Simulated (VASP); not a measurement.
# Li3In (I4/mmm) in VASP: a series of runs

Runs on Li3In. Level: PBEsol. Tasks: single point.

Everything below comes from runs of VASP 6.6.1. Logs are shortened: lines on timing, memory, paths and dates and some standing lists are left out, and cuts for length are marked.

## Step 1: The cell of the first run

The structure is tetragonal, space group I4/mmm (No. 139). The conventional cell has a = 4.161 Å, b = 4.161 Å, c = 8.456 Å, α = 90.00°, β = 90.00°, γ = 90.00°. Li (site symmetry -4m2) has 8 Li at 2.94 to 2.97 Å and 4 In at 2.97 Å within 3.9 Å. Li (site symmetry 4/mmm) has 4 In at 2.94 Å and 8 Li at 2.97 Å within 3.9 Å. In (site symmetry 4/mmm) has 12 Li at 2.94 to 2.97 Å within 3.9 Å.

## Step 2: Single point, PBEsol

INCAR reads:

```
SYSTEM = Li3In
PREC     = Accurate       ! precision mode
ENCUT    = 520            ! plane-wave cutoff, eV
EDIFF    = 1E-7           ! SCF threshold, eV
ISMEAR   = -1             ! smearing method
SIGMA    = 0.15           ! smearing width, eV
LREAL    = .False.        ! projectors in reciprocal space
LASPH    = .True.         ! aspherical terms in the spheres
NELM     = 80             ! most SCF steps
ALGO     = Normal         ! electronic algorithm
ISIF     = 2              ! what is computed and relaxed
LWAVE    = .False.        ! write WAVECAR
LCHARG   = .False.        ! write CHGCAR
GGA      = PS             ! functional
NBANDS   = 19             ! bands
```

KPOINTS reads:

```
Automatic mesh
0
Gamma
  7 7 7
  0 0 0
```

POSCAR reads:

```
Li3In
1.0
   -2.0807300000      2.0807300000      4.2280800000
    2.0807300000     -2.0807300000      4.2280800000
    2.0807300000      2.0807300000     -4.2280800000
Li In
3 1
Direct
    0.7500000000      0.2500000000      0.5000000000
    0.2500000000      0.7500000000      0.5000000000
    0.5000000000      0.5000000000      0.0000000000
    0.0000000000      0.0000000000      0.0000000000
```

Potentials or basis: VASP PAW PBE potentials, release 64 (Li_sv, In_d).

Command:

```bash
$ cat potpaw_PBE.64/Li_sv/POTCAR potpaw_PBE.64/In_d/POTCAR > POTCAR
$ mpirun -np 1 vasp_std > vasp.out
```

OUTCAR:

```text
SYSTEM = Li3In
   PREC = Accurate
   ENCUT = 520
   EDIFF = 1E-7
   ISMEAR = -1
   LREAL = .False.
   LASPH = .True.
   NELM = 80
   ISIF = 2
   GGA = PS

 ion  position               nearest neighbor table
   1  0.750  0.250  0.500-   4 2.97   4 2.97   4 2.97   4 2.97
   2  0.250  0.750  0.500-   4 2.97   4 2.97   4 2.97   4 2.97
   3  0.500  0.500  0.000-   4 2.94   4 2.94   4 2.94   4 2.94
   4  0.000  0.000  0.000-   3 2.94   3 2.94   3 2.94   3 2.94   2 2.97   1 2.97   2 2.97   2 2.97
                             1 2.97   1 2.97   2 2.97   1 2.97

  LATTYP: Found a body centered tetragonal cell.
 ALAT       =     4.1614600000
 C/A-ratio  =     2.0320176092

  Lattice vectors:

 A1 = (  -2.0807300000,   2.0807300000,   4.2280800000)
 A2 = (   2.0807300000,  -2.0807300000,   4.2280800000)
 A3 = (   2.0807300000,   2.0807300000,  -4.2280800000)

Analysis of symmetry for initial positions (statically):
=====================================================================
 Subroutine PRICEL returns:
 Original cell was already a primitive cell.

 Routine SETGRP: Setting up the symmetry group for a
 body centered tetragonal supercell.

 Subroutine GETGRP returns: Found 16 space group operations
 (whereof 16 operations were pure point group operations)
 out of a pool of 16 trial point group operations.

The static configuration has the point symmetry D_4h.

Analysis of symmetry for dynamics (positions and initial velocities):
=====================================================================
 Subroutine PRICEL returns:
 Original cell was already a primitive cell.

 Routine SETGRP: Setting up the symmetry group for a
 body centered tetragonal supercell.

 Subroutine GETGRP returns: Found 16 space group operations
 (whereof 16 operations were pure point group operations)
 out of a pool of 16 trial point group operations.

The dynamic configuration has the point symmetry D_4h.

 Subroutine INISYM returns: Found 16 space group operations
 (whereof 16 operations are pure point group operations),
 and found     1 'primitive' translations

----------------------------------------------------------------------------------------

                                     Primitive cell

  volume of cell :      73.2208

  direct lattice vectors                    reciprocal lattice vectors
    -2.080730000  2.080730000  4.228080000     0.000000000  0.240300279  0.118256987
     2.080730000 -2.080730000  4.228080000     0.240300279  0.000000000  0.118256987
     2.080730000  2.080730000 -4.228080000     0.240300279  0.240300279  0.000000000

  length of vectors
     5.151265393  5.151265393  5.151265393     0.267822589  0.267822589  0.339835914

  position of ions in fractional coordinates (direct lattice)
     0.750000000  0.250000000  0.500000000
     0.250000000  0.750000000  0.500000000
     0.500000000  0.500000000  0.000000000
     0.000000000  0.000000000  0.000000000

  ion indices of the primitive-cell ions
   primitive index   ion index
                 1           1
                 2           2
                 3           3
                 4           4

----------------------------------------------------------------------------------------

 KPOINTS: Automatic mesh

Automatic generation of k-mesh.
 Grid dimensions read from file:
 generate k-points for:    7    7    7

 Generating k-lattice:

  Cartesian coordinates                     Fractional coordinates (reciprocal lattice)
     0.000000000  0.034328611  0.016893855     0.142857143  0.000000000 -0.000000000
     0.034328611  0.000000000  0.016893855     0.000000000  0.142857143 -0.000000000
     0.034328611  0.034328611  0.000000000     0.000000000  0.000000000  0.142857143

  Length of vectors
     0.038260370  0.038260370  0.048547988

  Shift w.r.t. Gamma in fractional coordinates (k-lattice)
     0.000000000  0.000000000  0.000000000

 Subroutine IBZKPT returns following result:
 ===========================================

 Found     40 irreducible k-points:

 Following reciprocal coordinates:
            Coordinates               Weight
  0.000000  0.000000  0.000000      1.000000
  0.142857  0.000000  0.000000      8.000000
  0.285714  0.000000 -0.000000      8.000000
  0.428571  0.000000 -0.000000      8.000000
  0.142857  0.142857 -0.000000      8.000000
  0.285714  0.142857 -0.000000     16.000000
[... 16 lines left out ...]
 -0.142857  0.285714  0.142857      8.000000
 -0.428571  0.428571  0.142857      8.000000
 [... further k-points ...]
   k-points           NKPTS =     40   k-points in BZ     NKDIM =     40   number of bands    NBANDS=     19
   number of dos      NEDOS =    301   number of ions     NIONS =      4
   total plane-waves  NPLWV =  64000
   dimension x,y,z NGX =    40 NGY =   40 NGZ =   40
   dimension x,y,z NGXF=    80 NGYF=   80 NGZF=   80
   ions per type =               3   1
   NGX,Y,Z   is equivalent  to a cutoff of  12.91, 12.91, 12.91 a.u.
   NGXF,Y,Z  is equivalent  to a cutoff of  25.82, 25.82, 25.82 a.u.
 SYSTEM =  Li3In
   PREC   = accura    normal or accurate (medium, high low for compatibility)
   ISTART =      0    job   : 0-new  1-cont  2-samecut
   ICHARG =      2    charge: 1-file 2-atom 10-const
   ISPIN  =      1    spin polarized calculation?
   LNONCOLLINEAR =      F non collinear calculations
   LSORBIT =      F    spin-orbit coupling
   LASPH  =      T    aspherical Exc in radial PAW
   ENCUT  =  520.0 eV  38.22 Ry    6.18 a.u.   9.58  9.58  9.58*2*pi/ulx,y,z
   NELM   =     80;   NELMIN=  2; NELMDL= -5     # of ELM steps
   EDIFF  = 0.1E-06   stopping-criterion for ELM
   LREAL  =      F    real-space projection
   EDIFFG = 0.1E-05   stopping-criterion for IOM
   NSW    =      0    number of steps for IOM
   IBRION =     -1    ionic relax: 0-MD 1-quasi-New 2-CG
   NFREE  =      0    steps in history (QN), initial steepest desc. (CG)
   ISIF   =      2    stress and relaxation
   ISYM   =      2    0-nonsym 1-usesym 2-fastsym
   POTIM  = 0.5000    time-step for ionic-motion
   TEBEG  =    0.0;   TEEND  =   0.0 temperature during run
   PSTRESS=    0.0 pullay stress
   NELECT =      22.0000    total number of electrons
   NUPDOWN=      -1.0000    fix difference up-down
   EMIN   =  10.00;   EMAX   =-10.00  energy-range for DOS
   EFERMI =   0.00;   METHOD = LEGACY
   ISMEAR =    -1;   SIGMA  =   0.15  broadening in eV -4-tet -1-fermi 0-gaus
   EFERMI_NEDOS =   21; number of points for ismear=-14 and -15
   IALGO  =     38    algorithm
   IMIX   =      4    mixing-type and parameters
     AMIX     =   0.40;   BMIX     =  1.00
     AMIX_MAG =   1.60;   BMIX_MAG =  1.00
  volume/ion in A,a.u.               =      18.31       123.53
  Fermi-wavevector in a.u.,A,eV,Ry     =   1.096489  2.072063 16.358115  1.202288
  Thomas-Fermi vector in A             =   2.232832
   LORBIT       =      0    0 simple, 1 ext, 2 COOP (PROOUT), +10 PAW based schemes
   GGA     = PS    functional components
   LHFCALC =     F    Hartree Fock is set to
   AEXX    =    0.0000 exact exchange contribution
   IVDW    =     0    specifies the selected vdW correction
   LEPSILON=     F    determine dielectric tensor
   LRPA    =     F    only Hartree local field effects (RPA)
 non-spin polarized calculation
  energy-cutoff  :      520.00
  volume of cell :       73.22
 maximum number of plane-waves:      2004
 NGX is ok and might be reduce to    40
   NGX = 19   NGY = 19   NGZ = 19

 number of electron      22.0000021 magnetization

 Free energy of the ion-electron system (eV)
  ---------------------------------------------------
  ext. energy  EPLUGINS =         0.00000000
  ---------------------------------------------------
  free energy    TOTEN  =        -9.93687372 eV

  energy without entropy =       -9.83001839  energy(sigma->0) =       -9.88344605

 E-fermi :   3.3016     XC(G=0):  -8.6264

 val. band max:        3.3003199019   @ k =   0.4286   0.0000  -0.0000
 cond. band min:       3.4095582840   @ k =   0.1429   0.0000   0.0000
 fundamental gap:      0.1092383821
 Fermi energy:         3.3015914516

 k-point     1 :       0.0000    0.0000    0.0000
  band No.  band energies     occupation
      1     -42.3243      2.00000
      2     -42.1374      2.00000
      3     -42.1178      2.00000
      4     -10.7870      2.00000
      5     -10.7529      2.00000
      6     -10.7303      2.00000
[... 11 lines left out ...]
     18      10.0076      0.00000
     19      11.8722      0.00000

 k-point     2 :       0.1429    0.0000    0.0000
  band No.  band energies     occupation
      1     -42.3241      2.00000
      2     -42.1365      2.00000
      3     -42.1187      2.00000
      4     -10.7797      2.00000
      5     -10.7566      2.00000
      6     -10.7331      2.00000
[... 11 lines left out ...]
     18      10.3870      0.00000
     19      10.6422      0.00000

 k-point     3 :       0.2857    0.0000   -0.0000
  band No.  band energies     occupation
      1     -42.3237      2.00000
      2     -42.1339      2.00000
      3     -42.1215      2.00000
      4     -10.7662      2.00000
      5     -10.7649      2.00000
      6     -10.7392      2.00000
[... 11 lines left out ...]
     18      10.5990      0.00000
     19      11.5038      0.00000

 k-point     4 :       0.4286    0.0000   -0.0000
  band No.  band energies     occupation
      1     -42.3234      2.00000
      2     -42.1300      2.00000
      3     -42.1255      2.00000
      4     -10.7715      2.00000
      5     -10.7588      2.00000
      6     -10.7439      2.00000
[... 407 lines left out ...]
     18      12.4826      0.00000
     19      12.4858      0.00000

 k-point    23 :      -0.1429    0.2857    0.1429
  band No.  band energies     occupation
      1     -42.3234      2.00000
      2     -42.1299      2.00000
      3     -42.1256      2.00000
      4     -10.7715      2.00000
      5     -10.7587      2.00000
      6     -10.7445      2.00000
[... 11 lines left out ...]
     18      11.4686      0.00000
     19      11.9952      0.00000

 k-point    24 :      -0.4286    0.4286    0.1429
  band No.  band energies     occupation
      1     -42.3230      2.00000
      2     -42.1291      2.00000
      3     -42.1264      2.00000
      4     -10.7809      2.00000
      5     -10.7417      2.00000
      6     -10.7334      2.00000
[... 11 lines left out ...]
     18      11.8190      0.00000
     19      12.9493      0.00000

 [... further k-points ...]
[... 5 lines left out ...]
  --------------------------------------------------------------------------------------
  -------------------------------------------------------------------------------------
  Total       -0.1929511     -0.1929511     -0.2756815      0.0000000      0.0000000      0.0000000
  in kB       -4.2220480     -4.2220480     -6.0323084      0.0000000      0.0000000      0.0000000
  external PRESSURE =      -4.8254681 kB  Pullay stress =       0.0000000 kB

 VOLUME and BASIS-vectors are now :
 -----------------------------------------------------------------------------
  energy-cutoff  :      520.00
  volume of cell :       73.22
      direct lattice vectors                 reciprocal lattice vectors
    -2.080730000  2.080730000  4.228080000     0.000000000  0.240300279  0.118256987
     2.080730000 -2.080730000  4.228080000     0.240300279  0.000000000  0.118256987
     2.080730000  2.080730000 -4.228080000     0.240300279  0.240300279  0.000000000

 POSITION                                       TOTAL-FORCE (eV/Angst)
 -----------------------------------------------------------------------------------
      0.00000      2.08073      2.11404        -0.000000      0.000000      0.000000
      2.08073      0.00000      2.11404         0.000000     -0.000000     -0.000000
      0.00000      0.00000      4.22808        -0.000000     -0.000000     -0.000000
      0.00000      0.00000      0.00000        -0.000000     -0.000000     -0.000000
 -----------------------------------------------------------------------------------
    total drift:                               -0.000000     -0.000000      0.000000

  FREE ENERGIE OF THE ION-ELECTRON SYSTEM (eV)
  ---------------------------------------------------
  free  energy   TOTEN  =        -9.9368737194 eV

  energy  without entropy=       -9.8300183896  energy(sigma->0) =       -9.88344605
```

Run time: 98 s. Hardware: 1 thread of Intel Xeon 8259CL, shared host; peak memory 0.26 GiB.

What came out:

```
Free energy            : -9.9369 eV
Band gap on the k mesh : zero (bands 11 and 12 overlap by 3.24 eV)
```

Caveat: the cutoff is under 1.25 times the usual one of these potentials, so pressure, stress and relaxed cells hold a basis-set (Pulay) error; the PAW data sets were made with another functional, which shifts forces and pressure a little; spin-orbit coupling is left out, which moves the levels of the heavy elements.

## Step 3: Single point, PBEsol

INCAR reads:

```
PREC     = Accurate       # precision mode
ENCUT    = 520            # plane-wave cutoff, eV
EDIFF    = 1E-6           # SCF threshold, eV
ISMEAR   = -1             # smearing method
SIGMA    = 0.15           # smearing width, eV
LREAL    = F              # projectors in reciprocal space
LASPH    = T              # aspherical terms in the spheres
NELM     = 60             # most SCF steps
ALGO     = Normal         # electronic algorithm
ISIF     = 2              # what is computed and relaxed
LWAVE    = F              # write WAVECAR
LCHARG   = F              # write CHGCAR
GGA      = PS             # functional
NBANDS   = 19             # bands
```

KPOINTS reads:

```
Automatic mesh
0
Gamma
  7 7 7
```

POSCAR is that of step 2.

Potentials or basis: VASP PAW PBE potentials, release 64 (Li_sv, In_d).

Command:

```bash
$ cat potpaw_PBE.64/Li_sv/POTCAR potpaw_PBE.64/In_d/POTCAR > POTCAR
$ mpirun -np 1 vasp_std > vasp.out
```

It took 1.9 min on 1 thread of Intel Xeon 8259CL, shared host; peak memory 0.26 GiB.

The run converged. Its results:

```
Free energy            : -9.9369 eV
Band gap on the k mesh : zero (bands 11 and 12 overlap by 3.24 eV)
```

Levels at points of the mesh, in eV from the Fermi level:
```
           k point  band 9  band 10  band 11  band 12  band 13  band 14
(0.00, 0.00, 0.00)   -6.59     0.33     2.21     2.21     3.27     3.74
```

Caveat: the cutoff is under 1.25 times the usual one of these potentials, so pressure, stress and relaxed cells hold a basis-set (Pulay) error; the PAW data sets were made with another functional, which shifts forces and pressure a little; spin-orbit coupling is left out, which moves the levels of the heavy elements.

The gap in the log of VASP goes by the Fermi energy; the results here count the filled bands.